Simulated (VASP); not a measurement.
## Gallium: formation energy of a vacancy on the Ga site

Wanted: what a vacancy on the Ga site costs in Gallium and how the lattice relaxes round it. The start is a cell from a database of measured crystal structures.

Method: LDA; plane waves and PAW (Ga), in VASP 6.6.1.

### 1. The host crystal

Symmetry: Cmce, No. 64, orthorhombic system. Conventional cell: a = 4.523 Å, b = 7.661 Å, c = 4.524 Å, α = 90.00°, β = 90.00°, γ = 90.00°. Nearest to Ga lie 5 Ga at 2.48 to 2.73 Å.

### 2. The host at zero pressure

First cell and atoms are relaxed at a raised cutoff, so that later runs start from this functional's own cell.

The input, INCAR:

```
SYSTEM = Ga
PREC = Accurate
ENCUT = 350
EDIFF = 1E-06
NELM = 120
ISMEAR = 1
SIGMA = 0.15
LREAL = .FALSE.
ALGO = Normal
GGA = CA
NBANDS = 12
LORBIT = 11
LWAVE = .FALSE.
LCHARG = .FALSE.
KPAR = 4
LASPH = .TRUE.
IBRION = 2
NSW = 40
ISIF = 3
EDIFFG = -0.02
POTIM = 0.4
```

The input, POSCAR:

```
Ga
1.0
    2.2615000000     -3.8305000000      0.0000000000
    2.2615000000      3.8305000000      0.0000000000
    0.0000000000      0.0000000000      4.5240000000
Ga
4
Direct
    0.3451000000      0.6549000000      0.4190000000
    0.1549000000      0.8451000000      0.9190000000
    0.6549000000      0.3451000000      0.5810000000
    0.8451000000      0.1549000000      0.0810000000
```

The input, KPOINTS:

```
Automatic mesh
0
Gamma
6 6 5
0 0 0
```

Potentials, in the order of the species: Ga (LDA family, release 64).

Command:

```console
$ mpirun -np 4 vasp_std
```

Output:

```text
[banner, memory and clock lines left out]
running    4 mpi-ranks, on    1 nodes
 distrk:  each k-point on    1 cores,    4 groups
 distr:  one band on    1 cores,    1 groups

 POSCAR found type information on POSCAR Ga
 POSCAR found :  1 types and       4 ions
 LDA part: xc-table for (Slater(with rela. corr.)+CA(PZ))
 , standard interpolation
 POSCAR, INCAR and KPOINTS ok, starting setup
 FFT: planning ... GRIDC
 FFT: planning ... GRID_SOFT
 FFT: planning ... GRID
 WAVECAR not read
 entering main loop
       N       E                     dE             d eps       ncg     rms          rms(c)
DAV:   1     0.157782447433E+02    0.15778E+02   -0.33851E+03   936   0.573E+02
DAV:   2    -0.133200082120E+02   -0.29098E+02   -0.27720E+02  1192   0.878E+01
DAV:   3    -0.145795254908E+02   -0.12595E+01   -0.12478E+01  1196   0.189E+01
DAV:   4    -0.145864211198E+02   -0.68956E-02   -0.68849E-02  1060   0.140E+00
DAV:   5    -0.145864445467E+02   -0.23427E-04   -0.23425E-04  1176   0.742E-02    0.496E+00
DAV:   6    -0.144603758238E+02    0.12607E+00   -0.18094E-02  1060   0.106E+00    0.284E+00
DAV:   7    -0.143889012807E+02    0.71475E-01   -0.39119E-02  1036   0.151E+00    0.221E-01
DAV:   8    -0.143887774441E+02    0.12384E-03   -0.90903E-04  1152   0.176E-01    0.330E-02
DAV:   9    -0.143887799409E+02   -0.24968E-05   -0.43282E-05  1100   0.381E-02    0.140E-02
DAV:  10    -0.143887777377E+02    0.22032E-05   -0.59579E-06  1144   0.129E-02    0.201E-03
DAV:  11    -0.143887777948E+02   -0.57107E-07   -0.98773E-07   576   0.526E-03
   1 F= -.14388778E+02 E0= -.14387976E+02  d E =-.143888E+02
 curvature:   0.00 expect dE= 0.000E+00 dE for cont linesearch  0.000E+00
 trial: gam= 0.00000 g(F)=  0.120E-02 g(S)=  0.639E-01 ort = 0.000E+00 (trialstep = 0.100E+01)
 search vector abs. value=  0.651E-01
 bond charge predicted
       N       E                     dE             d eps       ncg     rms          rms(c)
DAV:   1    -0.144425214221E+02   -0.53744E-01   -0.44918E-01   996   0.344E+00    0.645E-01
DAV:   2    -0.144337758516E+02    0.87456E-02   -0.94604E-03  1112   0.633E-01    0.353E-01
DAV:   3    -0.144288007647E+02    0.49751E-02   -0.71955E-03   972   0.432E-01    0.900E-02
DAV:   4    -0.144288126187E+02   -0.11854E-04   -0.95535E-05  1136   0.630E-02    0.577E-02
DAV:   5    -0.144288090543E+02    0.35644E-05   -0.16377E-05  1056   0.231E-02    0.436E-03
DAV:   6    -0.144288090573E+02   -0.30129E-08   -0.71234E-07   612   0.543E-03
   2 F= -.14428809E+02 E0= -.14427513E+02  d E =-.400313E-01
[... from here on, the cycles between the ionic steps are left out ...]
   3 F= -.14430424E+02 E0= -.14429155E+02  d E =-.416465E-01
   4 F= -.14430412E+02 E0= -.14429150E+02  d E =-.416347E-01
   5 F= -.14430933E+02 E0= -.14429722E+02  d E =-.520416E-03
   6 F= -.14431527E+02 E0= -.14430817E+02  d E =-.111490E-02
   7 F= -.14431797E+02 E0= -.14431222E+02  d E =-.269571E-03
   8 F= -.14432394E+02 E0= -.14432244E+02  d E =-.866400E-03
   9 F= -.14432123E+02 E0= -.14432623E+02  d E =-.595434E-03
  10 F= -.14432559E+02 E0= -.14432681E+02  d E =-.103194E-02
  11 F= -.14432910E+02 E0= -.14433008E+02  d E =-.351180E-03
 trial-energy change:   -0.000351  1 .order   -0.000351   -0.000429   -0.000273
 step:   1.2617(harm=  1.2617)  dis= 0.00341  next Energy=   -14.433151 (dE=-0.591E-03)
 bond charge predicted
       N       E                     dE             d eps       ncg     rms          rms(c)
DAV:   1    -0.144331500388E+02   -0.23952E-03   -0.52963E-03  1052   0.377E-01    0.364E-02
DAV:   2    -0.144331608970E+02   -0.10858E-04   -0.30743E-04  1060   0.101E-01    0.135E-02
DAV:   3    -0.144331526457E+02    0.82513E-05   -0.13349E-05  1096   0.196E-02    0.363E-03
DAV:   4    -0.144331525552E+02    0.90536E-07   -0.27186E-06   896   0.857E-03
  12 F= -.14433153E+02 E0= -.14433206E+02  d E =-.593242E-03
 curvature:  -0.63 expect dE=-0.746E-04 dE for cont linesearch -0.138E-09
 trial: gam= 0.12285 g(F)=  0.605E-04 g(S)=  0.577E-04 ort = 0.453E-06 (trialstep = 0.619E+00)
 search vector abs. value=  0.133E-03
 reached required accuracy - stopping structural energy minimisation
```

Wall time 16 s (4 MPI ranks of AMD EPYC 9R45, shared host); peak memory 0.5 GiB; 59 s of CPU time.

Lines that name or quote the potential files are left out of all logs, and their timing lines are given in words.

From OUTCAR (step 2):

```text
ion  position               nearest neighbor table
   1  0.345  0.655  0.419-   3 2.48   2 2.69   2 2.69   4 2.73   4 2.73   3 2.79   3 2.79
   2  0.155  0.845  0.919-   4 2.48   1 2.69   1 2.69   3 2.73   3 2.73   4 2.79   4 2.79
   3  0.655  0.345  0.581-   1 2.48   4 2.69   4 2.69   2 2.73   2 2.73   1 2.79   1 2.79
   4  0.845  0.155  0.081-   2 2.48   3 2.69   3 2.69   1 2.73   1 2.73   2 2.79   2 2.79

  LATTYP: Found a base centered orthorhombic cell.
 ALAT       =     4.5230000000
 B/A-ratio  =     1.6937873093
 C/A-ratio  =     1.0002210922

 Subroutine GETGRP returns: Found  8 space group operations
 (whereof  4 operations were pure point group operations)

The static configuration has the point symmetry C_2h.
 The point group associated with its full space group is D_2h.

 Found     39 irreducible k-points:

   k-points           NKPTS =     39   k-points in BZ     NKDIM =     39   number of bands    NBANDS=     12

   dimension x,y,z NGX =    28 NGY =   28 NGZ =   28
   dimension x,y,z NGXF=    56 NGYF=   56 NGZF=   56

   ENCUT  =  350.0 eV  25.72 Ry    5.07 a.u.   6.79  6.79  6.90*2*pi/ulx,y,z

   NELECT =      12.0000    total number of electrons

 k-points in reciprocal lattice and weights: Automatic mesh
   0.00000000  0.00000000  0.00000000       0.006
   0.16666667  0.00000000  0.00000000       0.022
   0.33333333 -0.00000000  0.00000000       0.022
   0.50000000 -0.00000000  0.00000000       0.011
   0.16666667  0.16666667  0.00000000       0.011
   0.33333333  0.16666667  0.00000000       0.022
   0.50000000  0.16666667  0.00000000       0.022
  -0.33333333  0.16666667  0.00000000       0.022
  -0.16666667  0.16666667  0.00000000       0.011
[...]
-0.33333333  0.33333333  0.40000000       0.022
   0.50000000  0.50000000  0.40000000       0.011

 average (electrostatic) potential at core
       1 -17.5001       2 -17.5001       3 -17.5001       4 -17.5001

 E-fermi :   2.7132

 k-point     1 :       0.0000    0.0000    0.0000
  band No.  band energies     occupation
    ...
      2      -1.6282      2.00000
      3      -1.2049      2.00000
      4       1.0314      2.00000
      5       1.2975      2.00000
      6       2.0185      2.00000
      7       3.7622     -0.00000
      8       3.8721     -0.00000
      9       3.9285     -0.00000
     10       8.1257      0.00000
     11       8.2823      0.00000
    ...

 k-point     2 :       0.1667    0.0000    0.0000
  band No.  band energies     occupation
    ...
      2      -1.9220      2.00000
      3      -1.0635      2.00000
      4      -1.0153      2.00000
      5       1.3525      2.00000
      6       2.0705      2.00000
      7       3.8003     -0.00000
      8       5.0040     -0.00000
      9       6.1669      0.00000
     10       6.5018      0.00000
     11       7.1249      0.00000
    ...

 k-point     3 :       0.3333   -0.0000    0.0000
  band No.  band energies     occupation
    ...
      2      -4.1219      2.00000
      3      -0.9407      2.00000
      4      -0.6966      2.00000
      5       0.9426      2.00000
      6       1.3002      2.00000
      7       4.3341     -0.00000
      8       4.5507     -0.00000
      9       6.1312      0.00000
     10       6.9189      0.00000
     11       7.9046      0.00000
    ...

  Total       -0.0364127      0.0615472     -0.0295022      0.0000000     -0.0000000      0.0000000
  in kB       -0.7859158      1.3284080     -0.6367624      0.0000000     -0.0000000      0.0000000
  external PRESSURE =      -0.0314234 kB  Pullay stress =       0.0000000 kB

  energy-cutoff  :      350.00
  volume of cell :       74.23
      direct lattice vectors                 reciprocal lattice vectors
     2.200133332 -3.753776878 -0.000000000     0.227258954 -0.133199179 -0.000000000
     2.200133332  3.753776878  0.000000000     0.227258954  0.133199179  0.000000000
     0.000000000 -0.000000000  4.494068466     0.000000000 -0.000000000  0.222515524

 POSITION                                       TOTAL-FORCE (eV/Angst)
 -----------------------------------------------------------------------------------
      2.20013      1.16896      1.87449         0.000000     -0.007534     -0.018315
      2.20013      2.58481      4.12153         0.000000      0.007534     -0.018315
      2.20013     -1.16896      2.61958         0.000000      0.007534      0.018315
      2.20013     -2.58481      0.37254         0.000000     -0.007534      0.018315
 -----------------------------------------------------------------------------------
    total drift:                                0.000000      0.000000      0.000000

  FREE ENERGIE OF THE ION-ELECTRON SYSTEM (eV)
  ---------------------------------------------------
  free  energy   TOTEN  =       -14.4331525552 eV

  energy  without entropy=      -14.4333121365  energy(sigma->0) =      -14.43320575

 reached required accuracy - stopping structural energy minimisation

 total charge
# of ion       s       p       d       tot
------------------------------------------
    1        1.173   1.131   0.092   2.396
    2        1.173   1.131   0.092   2.396
    3        1.173   1.131   0.092   2.396
    4        1.173   1.131   0.092   2.396
--------------------------------------------------
tot          4.691   4.525   0.368   9.583

[... 3 further parts left out ...]
```

CONTCAR:

```
Ga
   1.00000000000000
     2.2001333316812426   -3.7537768778368590   -0.0000000000000000
     2.2001333316812426    3.7537768778368590    0.0000000000000000
     0.0000000000000000   -0.0000000000000000    4.4940684660208827
  Ga
     4
Direct
     0.3442952132011122    0.6557047867988880    0.4171032967330821
     0.1557047867988878    0.8442952132011120    0.9171032967330821
     0.6557047867988880    0.3442952132011122    0.5828967032669179
     0.8442952132011120    0.1557047867988878    0.0828967032669179
```

The k-mesh is coarse for a metal. The data set Ga keeps the semicore shell frozen, which is cheaper and a little less accurate. The run keeps the 8 symmetry operations of its start, so it cannot find a distortion of lower symmetry.

The steps of the relaxation:

```tsv
step	energy less that of the first step (eV)	largest force (eV/Å)	pressure (GPa)	volume (Å³)
1	0.0000	0.0881	-3.04	78.38
2	-0.0400	0.0467	-0.64	75.06
3	-0.0416	0.0381	0.00	74.30
4	-0.0416	0.0372	0.08	74.22
5	-0.0422	0.0208	0.07	74.21
6	-0.0427	0.0661	0.07	74.18
7	-0.0430	0.0667	0.06	74.19
8	-0.0436	0.0687	0.02	74.22
9	-0.0433	0.0747	-0.04	74.28
10	-0.0438	0.0703	-0.01	74.24
11	-0.0441	0.0488	-0.01	74.24
12	-0.0444	0.0198	0.00	74.23
```

```tsv
conventional cell, symmetrised	before	after	change
a (Å)	4.523	4.400	-2.7 %
b (Å)	7.661	7.508	-2.0 %
c (Å)	4.524	4.494	-0.7 %
volume (Å³/atom)	19.59	18.56	-5.3 %
```

The atoms that moved most (Å, as changes of fractional coordinates times the final cell):

```tsv
atom	dx	dy	dz	length
Ga2	0.000	-0.006	-0.009	0.010
Ga3	0.000	-0.006	0.009	0.010
Ga4	0.000	0.006	0.009	0.010
Ga1	0.000	0.006	-0.009	0.010
```

Final coordinates:

```
Ga
1.0
     2.20013   -3.75378    0.00000
     2.20013    3.75378    0.00000
     0.00000    0.00000    4.49407
Ga
4
Direct
  0.34430 0.65570 0.41710
  0.15570 0.84430 0.91710
  0.65570 0.34430 0.58290
  0.84430 0.15570 0.08290
```

This step gave:

```yaml
electronic_cycles: 59
electrons: 12
free_energy_toten: -14.43 eV
energy_at_zero_smearing: -14.43 eV
fermi_energy: 2.713 eV
labelled_metallic_from_the_levels_on_this_mesh: yes
```

The run ended after 12 ionic steps, 0.044 eV below its first step, once forces and stress met EDIFFG = -0.02.

### 3. Relax the host again, on a new basis

The volume changed by more than 5 %, so the plane waves of the start no longer fit; a second relaxation removes that error.

Changes to INCAR since step 2:

```diff
@@ -17,3 +17,3 @@
 IBRION = 2
-NSW = 40
+NSW = 30
 ISIF = 3
```

The input, POSCAR:

```
Ga
1.0
    2.2001333317     -3.7537768778      0.0000000000
    2.2001333317      3.7537768778      0.0000000000
    0.0000000000      0.0000000000      4.4940684660
Ga
4
Direct
    0.3442952132      0.6557047868      0.4171032967
    0.1557047868      0.8442952132      0.9171032967
    0.6557047868      0.3442952132      0.5828967033
    0.8442952132      0.1557047868      0.0828967033
```

KPOINTS is that of step 2.

Command:

```console
$ mpirun -np 4 vasp_std
```

Output:

```text
[... set-up lines as in an earlier step ...]
 entering main loop
       N       E                     dE             d eps       ncg     rms          rms(c)
DAV:   1     0.158265654249E+02    0.15827E+02   -0.33738E+03   936   0.575E+02
DAV:   2    -0.135335663598E+02   -0.29360E+02   -0.28147E+02  1204   0.920E+01
DAV:   3    -0.146602519133E+02   -0.11267E+01   -0.11115E+01  1204   0.182E+01
DAV:   4    -0.146669227572E+02   -0.66708E-02   -0.66563E-02  1036   0.126E+00
DAV:   5    -0.146669519545E+02   -0.29197E-04   -0.29194E-04  1196   0.687E-02    0.543E+00
DAV:   6    -0.145170069651E+02    0.14994E+00   -0.20144E-02  1028   0.115E+00    0.311E+00
DAV:   7    -0.144332518607E+02    0.83755E-01   -0.41869E-02  1028   0.163E+00    0.231E-01
DAV:   8    -0.144330814203E+02    0.17044E-03   -0.84589E-04  1152   0.173E-01    0.390E-02
DAV:   9    -0.144330855209E+02   -0.41006E-05   -0.40881E-05  1108   0.374E-02    0.119E-02
DAV:  10    -0.144330835339E+02    0.19871E-05   -0.48042E-06  1132   0.118E-02    0.178E-03
DAV:  11    -0.144330835528E+02   -0.18989E-07   -0.75591E-07   592   0.462E-03
   1 F= -.14433084E+02 E0= -.14433137E+02  d E =-.144331E+02
 curvature:   0.00 expect dE= 0.000E+00 dE for cont linesearch  0.000E+00
 trial: gam= 0.00000 g(F)=  0.606E-04 g(S)=  0.565E-04 ort = 0.000E+00 (trialstep = 0.100E+01)
 search vector abs. value=  0.117E-03
 reached required accuracy - stopping structural energy minimisation
```

Wall time 3 s (4 MPI ranks); peak memory 0.46 GiB.

Parts of OUTCAR (step 3):

```text
  LATTYP: Found a base centered orthorhombic cell.
 ALAT       =     4.4002666634
 B/A-ratio  =     1.7061588149
 C/A-ratio  =     1.0213172996

 Found     39 irreducible k-points:

   ENCUT  =  350.0 eV  25.72 Ry    5.07 a.u.   6.64  6.64  6.86*2*pi/ulx,y,z

   NELECT =      12.0000    total number of electrons

 E-fermi :   2.7131

 k-point     1 :       0.0000    0.0000    0.0000
  band No.  band energies     occupation
    ...
      2      -1.6283      2.00000
      3      -1.2049      2.00000
      4       1.0313      2.00000
      5       1.2975      2.00000
      6       2.0184      2.00000
      7       3.7622     -0.00000
      8       3.8720     -0.00000
      9       3.9284     -0.00000
     10       8.1258      0.00000
     11       8.2822      0.00000
    ...

 k-point     2 :       0.1667   -0.0000    0.0000
  band No.  band energies     occupation
    ...
      2      -1.9221      2.00000
      3      -1.0636      2.00000
      4      -1.0153      2.00000
      5       1.3524      2.00000
      6       2.0704      2.00000
      7       3.8003     -0.00000
      8       5.0039     -0.00000
      9       6.1669      0.00000
     10       6.5017      0.00000
     11       7.1249      0.00000
    ...

  Total       -0.0352922      0.0617411     -0.0282867      0.0000000     -0.0000000      0.0000000
  in kB       -0.7617314      1.3325947     -0.6105279      0.0000000     -0.0000000      0.0000000
  external PRESSURE =      -0.0132215 kB  Pullay stress =       0.0000000 kB

  energy-cutoff  :      350.00
  volume of cell :       74.23
      direct lattice vectors                 reciprocal lattice vectors
     2.200133332 -3.753776878  0.000000000     0.227258954 -0.133199179  0.000000000
     2.200133332  3.753776878  0.000000000     0.227258954  0.133199179  0.000000000
     0.000000000  0.000000000  4.494068466     0.000000000  0.000000000  0.222515524

 POSITION                                       TOTAL-FORCE (eV/Angst)
 -----------------------------------------------------------------------------------
      2.20013      1.16896      1.87449         0.000000     -0.007552     -0.018311
      2.20013      2.58481      4.12153         0.000000      0.007552     -0.018311
      2.20013     -1.16896      2.61958         0.000000      0.007552      0.018311
      2.20013     -2.58481      0.37254         0.000000     -0.007552      0.018311
 -----------------------------------------------------------------------------------
    total drift:                               -0.000000      0.000000      0.000000

  FREE ENERGIE OF THE ION-ELECTRON SYSTEM (eV)
  ---------------------------------------------------
  free  energy   TOTEN  =       -14.4330835528 eV

  energy  without entropy=      -14.4332425426  energy(sigma->0) =      -14.43313655

 total charge
# of ion       s       p       d       tot
------------------------------------------
    1        1.173   1.131   0.092   2.396
    2        1.173   1.131   0.092   2.396
    3        1.173   1.131   0.092   2.396
    4        1.173   1.131   0.092   2.396
--------------------------------------------------
tot          4.690   4.525   0.368   9.583

[... 5 parts as in an earlier step ...]

[... 7 further parts left out ...]
```

CONTCAR:

```
Ga
   1.00000000000000
     2.2001333317000000   -3.7537768778000000    0.0000000000000000
     2.2001333317000000    3.7537768778000000    0.0000000000000000
     0.0000000000000000    0.0000000000000000    4.4940684659999999
  Ga
     4
Direct
     0.3442952131999988    0.6557047868000012    0.4171032966999988
     0.1557047868000012    0.8442952131999988    0.9171032966999988
     0.6557047868000012    0.3442952131999988    0.5828967033000012
     0.8442952131999988    0.1557047868000012    0.0828967033000012
```

Little changed from the start: no atom moved by 0.005 Å and no cell edge by 0.1 %.

This step gave:

| Item | Value |
| --- | --- |
| electronic cycles | 11 |

The start already met the threshold, so nothing moved.

(Part 1 of 3 ends here.)

[Lines on the potential files, build, host, timing and source positions are cut from VASP's logs without a mark.]

[Logs are printed without paths, hosts, clocks, repeated set-up lines and the standing remarks that a program may print on its own settings, such as how far it seeks lower states.]

[Hosts, paths, dates, database ids (printed as entryN), source tags and the programs' standing remarks are cut or masked in the printed files.]

[In band tables of VASP the shares of atoms and orbitals are scaled to a sum of 1 inside the atoms' spheres.]

[Runs that stopped without an error message from VASP are left out.]
